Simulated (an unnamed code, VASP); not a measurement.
**AlAs: VASP beside the unnamed code**

Wanted: the spread between two codes on one cell, functional and k mesh.

Main program and level: unnamed code; plane waves, with VASP 6.6.1 beside it; zone-centre phonons at PBEsol.

## 1. The starting structure

It takes space group F-43m (No. 216, cubic). Conventional cell: a = 5.682 Å, b = 5.682 Å, c = 5.682 Å, α = 90.00°, β = 90.00°, γ = 90.00°. As has 4 Al at 2.46 Å nearest. Nearest to Al lie 4 As at 2.46 Å. Farther neighbours are not listed.

## 2. The unnamed code: zone-centre phonons, PBEsol

The unnamed code runs on its default PAW (the set named soft_2) files.

Second derivatives magnify differences that forces hide, and they need a tight electronic threshold.

File input.yaml:

```yaml
crystal:
  lattice:
    - [0.0, 2.8407911667, 2.8407911667]
    - [2.8407911667, 0.0, 2.8407911667]
    - [2.8407911667, 2.8407911667, 0.0]
  atoms:
    - { symbol: As, position: [0.75, 0.75, 0.75] }
    - { symbol: Al, position: [0.0, 0.0, 0.0] }
hamiltonian:
  xc: pbesol
  pseudopotentials: { kind: paw }
kpoints:
  mp_grid: { grid: [10, 10, 10] }
scf:
  occupations: { method: fixed }
phonons:
  method: dfpt
  qpoints: [[0, 0, 0]]
  dielectric: true
  rigid_motions: translations
```

The run is started by

```
> dft run input.yaml --threads 4 --pin off --max-ram 9216MiB --backend cpu --events-out ev --progress --plain --runs-dir out
```

Numbers of over 12 decimals in the logs are rounded to 6 here.

The log of the run:

```text
Engine: dft, aarch64-unknown-linux-gnu
Pseudopotentials: kind: paw
Pseudopotential: As, paw, valence charge 15, recommended cutoff 420 eV (normal), As.paw
Pseudopotential: Al, paw, valence charge 3, recommended cutoff 420 eV (normal), Al.paw
Functional definition: PBEsol
  exchange = pbesol_x
  correlation = pbesol_c
Crystal: 2 atoms, lattice volume = 45.851 Å³
Basis set: ecut = 420 eV, 893 PW (Γ), exchange–correlation on 54×54×54 points (8 copies of the dense FFT grid, shifted against one another)
Bands: 13, of which v1, the nominal top of the filled ones, is band 9 counted from 1 (8 counted from 0)
Symmetry: 24 space group operations
k-points: 171 of 1000 (irreducible under 4 space group operations, time reversal used)
Non-local potential: As, projectors of the file, l = 0: 2, l = 1: 2, l = 2: 3, l = 3: 1
Non-local potential: Al, projectors of the file, l = 0: 2, l = 1: 2, l = 2: 1
PAW form: soft (Blöchl's): semilocal exchange-correlation on the pseudo side does not see the compensation charge
PAW frozen core: As, regenerated for the run's functional, and the local potential with it (the file was generated under x = pbe(κ = 0.804, μ = 0.219515), c = pbe(β = 0.066725))
PAW frozen core: Al, regenerated for the run's functional, and the local potential with it (the file was generated under x = pbe(κ = 0.804, μ = 0.219515), c = pbe(β = 0.066725))
PAW one-centre angular grid: As, 590 points (default); XC on 64 Gauss nodes
PAW one-centre angular grid: Al, 110 points (default); XC on 64 Gauss nodes
Initial density: superposition of atomic densities (neutral atoms: chi_scale 0, normalization atom), corrected by the library's trained network
Initial wavefunctions: pseudopotential atomic-orbital guess
Functional: x = pbesol(κ = 0.804, μ = 0.123457), c = pbesol(β = 0.046)
SCF iter   1: F=—  HF=-5338.445389 eV  |F-HF|=—  |Δ(HF+E_count)|=         —  Δρ=2.78e-3  dr2=6.33e-3  ethr=1.77e-3  ⟨swp⟩=4.9  Hψ=11523  notcnv=0  defer=317
preconditioner: auto → none  [insulator: Δε(μ)=1.309 eV  Ē_g=9.796 eV  n_scr=14 (ndim 8)  ℏωp=15.5 eV  f_vac=0.006  ε∞_Penn≈3.5]
SCF iter   2: F=—  HF=-5338.443471 eV  |F-HF|=—  |Δ(HF+E_count)|=   1.92e-3  Δρ=1.13e-3  dr2=5.98e-4  ethr=3.52e-5  ⟨swp⟩=2.8  Hψ=4609  notcnv=0  defer=328
SCF iter   3: F=—  HF=-5338.443464 eV  |F-HF|=—  |Δ(HF+E_count)|=   6.45e-6  Δρ=3.60e-4  dr2=5.82e-5  ethr=3.32e-6  ⟨swp⟩=3.0  Hψ=3254  notcnv=0  defer=332
SCF iter   4: F=—  HF=-5338.443473 eV  |F-HF|=—  |Δ(HF+E_count)|=   8.15e-6  Δρ=8.39e-5  dr2=1.79e-6  ethr=3.23e-7  ⟨swp⟩=2.5  Hψ=3353  notcnv=0
SCF iter   5: F=—  HF=-5338.443473 eV  |F-HF|=—  |Δ(HF+E_count)|=   3.61e-7  Δρ=1.09e-5  dr2=3.01e-8  ethr=9.97e-9  ⟨swp⟩=2.0  Hψ=3691  notcnv=0
SCF iter   6: F=—  HF=-5338.443473 eV  |F-HF|=—  |Δ(HF+E_count)|=   9.79e-8  Δρ=3.25e-6  dr2=3.21e-9  ethr=1.67e-10  ⟨swp⟩=2.0  Hψ=3762  notcnv=0
SCF iter   7: F=—  HF=-5338.443473 eV  |F-HF|=—  |Δ(HF+E_count)|=   1.41e-9  Δρ=7.32e-7  dr2=2.43e-10  ethr=1.79e-11  ⟨swp⟩=2.0  Hψ=3762  notcnv=0
SCF iter   8: F=-5338.443473 eV  HF=-5338.443473 eV  |F-HF|=7.09e-11  |Δ(HF+E_count)|=  3.75e-10  Δρ=2.28e-7  dr2=1.67e-11  ethr=1.00e-12  ⟨swp⟩=7.4  Hψ=12598  notcnv=0
SCF 1 converged in 8 iterations: F = -5338.443473 eV  dr2 = 1.67e-11
  greatest PAW one-centre occupation: 0.999 electrons in one spin orbital (limit 2), on the As atom at site 0 (counted from 0), in its partial waves of l = 2
NSCF: frozen V_eff on 2 k-points
DFPT response loops at Γ: preconditioner auto → none (the input reference at scf.mixing.eps_inf says where Resta's filter doesn't serve); β = 0.50; Broyden in place of MSR1
── the response to a field inside a basis, on 10×10×10 k-points: an SCF that follows is theirs, and a resumed run solves both again ──
Bands: 10, of which v1, the nominal top of the filled ones, is band 9 counted from 1 (8 counted from 0)
k-points: 110 of 1000 (irreducible under 6 space group operations, time reversal used)
Initial density: handed on by an earlier stage of this run
Initial wavefunctions: pseudopotential atomic-orbital guess (no wavefunctions were taken with the density)
Eigensolver: Dense (110 Hₖ)
SCF iter   1: F=—  HF=-5338.441833 eV  |F-HF|=—  |Δ(HF+E_count)|=         —  Δρ=6.07e-5  dr2=8.28e-7  ethr=1.00e-1
preconditioner: auto → none  [insulator: Δε(μ)=1.481 eV  Ē_g=7.610 eV  n_scr=14 (ndim 8)  ℏωp=15.5 eV  f_vac=0.001  ε∞_Penn≈5.2]
SCF iter   2: F=—  HF=-5338.441833 eV  |F-HF|=—  |Δ(HF+E_count)|=   2.62e-7  Δρ=3.64e-5  dr2=3.25e-7  ethr=4.60e-9
SCF iter   3: F=-5338.441833 eV  HF=-5338.441833 eV  |F-HF|=1.87e-10  |Δ(HF+E_count)|=   1.63e-7  Δρ=1.24e-5  dr2=4.45e-8  ethr=1.81e-9
SCF 1 converged in 3 iterations: F = -5338.441833 eV  dr2 = 4.45e-8
DFPT response loops at Γ: mixed as the last ones told, above
WARN: field response: ε∞ stands inside a basis, on 10×10×10 points; the force constants stand on the 10×10×10 k-mesh, whose period is 12.27 times the interband length at k = (0.0000, 0.0000, 0.0000), direct gap 1.877 eV, under 14: take them and everything formed from them as unconverged, and compare with a denser kpoints.mp_grid
SCF converged after 8 iterations
Free energy (F): -5338.443473 eV
Harris-Foulkes:  -5338.443473 eV  (|F-HF|=7.09e-11)
Internal energy: -5338.443473 eV  (E = F + TS)
E sigma→0 (E₀):  -5338.443473 eV
Fermi energy:    6.152421 eV
--- Per-component energies (eV) ---
  E_band       = -270.481864
  E_kinetic    = 126.416599
  E_local      = -2124.451117  (includes V_loc(G=0)·N_el)
  E_nonlocal   = -657.663913
  E_hartree    = 1133.396653
  E_xc         = -117.877576
  E_vxc        = -108.201201  (∫ρ·V_xc dr)
  E_paw        = -2248.240680  (= ΣΔE_a)
  E_vpaw       = 226.624710  (= ΣTr[D̂ρ^β])
  E_aug_tail   = 0.000006  (compensation charges beyond the density's cutoff)
  E_ewald      = -1451.009011
  E_core_change = 0.985568  (= ΣΔE_core)
  E_smearing   = -0.000000  (= −TS)
  E_closure    = -0.000000  (closes the sum)
  Σ components = -5338.443473   (vs F -5338.443473, Δ=0.00e0)
--- Band table (eV; the first three rows and the last of 171) ---
  k-point 0: bands = [... 5 lower, -5.6739, 6.1524, 6.1524, 6.1524, 8.0297, 10.4084, 10.4084, 10.4084]
  k-point 1: bands = [... 5 lower, -5.5768, 5.1027, 6.0462, 6.0462, 8.6971, 10.5891, 10.5979, 10.5979]
  k-point 2: bands = [... 5 lower, -5.2986, 3.5196, 5.8067, 5.8067, 8.8049, 10.9408, 10.9408, 11.7129]
  k-point 170: bands = [... 5 lower, -3.7756, 1.1093, 2.8700, 3.7391, 10.1952, 11.0695, 12.2546, 12.8115]
--- Phonons (Γ-DFPT): 2 representative perturbations + reference, on 171 of 1000 k-points (Σ response iterations 6) ---
  k mesh reduced under 4 symmetry operations, with k and −k counted as one. Each operation leaves every solved perturbation unchanged. A smaller set is not considered because the run solves the response to a homogeneous field
  ASR residual: 2.280e-4 → 0.000e0 eV/Å²; symmetrization residual: 2.439e-6 eV/Å²
  ASR residual per site (eV/Å²): 2.28e-4 4.10e-5
  Γ frequencies (cm⁻¹): 0.00 0.00 0.00 351.50 351.50 351.50
  ε∞ (high-frequency dielectric tensor):
        9.538343    -0.000000     0.000000
       -0.000000     9.538343     0.000000
        0.000000     0.000000     9.538343
  ε⁰ (static dielectric tensor: ions relaxed, cell fixed):
       11.579034    -0.000000     0.000000
       -0.000000    11.579034    -0.000000
        0.000000    -0.000000    11.579034
  ε⁰ − ε∞ (ionic part):
        2.040691    -0.000000     0.000000
       -0.000000     2.040691    -0.000000
        0.000000    -0.000000     2.040691
  softest optical mode at Γ: 351.50 cm⁻¹; the repairs (sum rule, projections) moved no ω² at Γ by more than (0.99 cm⁻¹)²
  Born effective charges Z* (e; rows j = field, columns β = displacement):
    site 0:
        -2.15885   -0.00000   -0.00000
         0.00000   -2.15885   -0.00000
        -0.00000   -0.00000   -2.15885
    site 1:
         2.15885    0.00000    0.00000
        -0.00000    2.15885    0.00000
         0.00000    0.00000    2.15885
  Z* charge neutrality: 1.394e-4 e pre-enforcement
  solved inside a basis spanned on kpoints, on 10×10×10 k-points, its susceptibility summed on 14×14×14: ε∞ is read to err by 4.6e-2, Z* by 1.6e-2 e (field_mesh: kpoints solves on kpoints); Z* is corrected for what the basis lacks
  optical modes at Γ without the LO–TO term, one row a degenerate level:
      ω (cm⁻¹)  modes    IR ((D/Å)²/amu)
        351.50      3            16.2608
  optical modes at Γ + LO–TO along q̂ = [1.0000, 0.0000, 0.0000]:
      ω (cm⁻¹)  modes    IR ((D/Å)²/amu)
        351.50      2            10.8405
        387.28      1             5.4203
  optical modes at Γ + LO–TO along q̂ = [0.0000, 1.0000, 0.0000]:
      ω (cm⁻¹)  modes    IR ((D/Å)²/amu)
        351.50      2            10.8405
        387.28      1             5.4203
  optical modes at Γ + LO–TO along q̂ = [0.0000, 0.0000, 1.0000]:
      ω (cm⁻¹)  modes    IR ((D/Å)²/amu)
        351.50      2            10.8405
        387.28      1             5.4203
--- Phonons (arbitrary-q DFPT): 1 explicit q-point ---
  q = [0, 0, 0] (of the zone-centre solve; hermiticity 5.41e-7, symmetrization 4.05e-13): -0.00 -0.00 -0.00 351.50 351.50 351.50
  sum rule: each row above includes the acoustic sum rule's correction from the zone centre's row sums; it moved no ω² by more than (0.91 cm⁻¹)²
```

It took 24 s on 4 threads of Arm Neoverse V1, shared host; peak memory 0.66 GiB.

In the SCF lines HF is the Harris–Foulkes energy and dr2 the Hartree energy of the density residual, in eV; the loop may stop once dr2 is under the threshold and the program's other checks hold. Hψ counts applications of the Hamiltonian.

(Part 1 of 2 ends here.)

[Lines on the potential files, build, host, timing and source positions are cut from VASP's logs without a mark.]

[Logs are printed without paths, hosts, clocks, repeated set-up lines and the standing remarks that a program may print on its own settings, such as how far it seeks lower states.]

[Hosts, paths, dates, database ids (printed as entryN), source tags and the programs' standing remarks are cut or masked in the printed files.]
